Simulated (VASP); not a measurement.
Wanted: the native input for a VASP 6.6.1 run.

```yaml
Task: single point
Functional: LDA
Potentials_or_basis: VASP PAW LDA potentials, release 64 (Cu, Pd)
Cutoff: 520 eV
k_mesh: 6 × 6 × 3
Occupations: methfessel-paxton, width 0.1 eV
Spin: no spin polarisation
Dipole_correction: no
Further_INCAR_settings: ALGO = Normal; EDIFF = 1e-06; NBANDS = 29
```

The structure of CuPd (Skaergaardite) lies in POSCAR:

```
CuPd
1.0
    2.9880000000      0.0000000000      0.0000000000
    0.0000000000      2.9880000000      0.0000000000
    0.0000000000      0.0000000000      6.9760000000
Cu Pd
2 2
Direct
    0.0000000000      0.0000000000      0.0000000000
    0.0000000000      0.0000000000      0.4283256881
    0.5000000000      0.5000000000      0.2141628440
    0.5000000000      0.5000000000      0.6424885321
```

One way to write it, as run:

INCAR

```
ALGO = Normal
EDIFF = 1E-6
ENCUT = 520
GGA = CA
ISIF = 2
ISMEAR = 1
LASPH = T
LCHARG = F
LREAL = F
LWAVE = F
NBANDS = 29
NELM = 100
PREC = Accurate
SIGMA = 0.1
```

KPOINTS

```
k-points
0
Gamma
  6 6 3
```

Potentials or basis: VASP PAW LDA potentials, release 64 (Cu, Pd).

Run with:

```sh
$ cat potpaw_LDA.64/Cu/POTCAR potpaw_LDA.64/Pd/POTCAR > POTCAR
$ mpirun -np 1 vasp_std > vasp.out
```

Results of the run:

| Property | Result |
| --- | --- |
| Largest force | 0.616 eV/Å |
| Band gap on the k mesh | none (metal or under the smearing width) |

Run time: 27 s on 1 thread of AMD EPYC 9R45 (Zen 5), with other jobs on the host, peak memory 0.13 GiB.
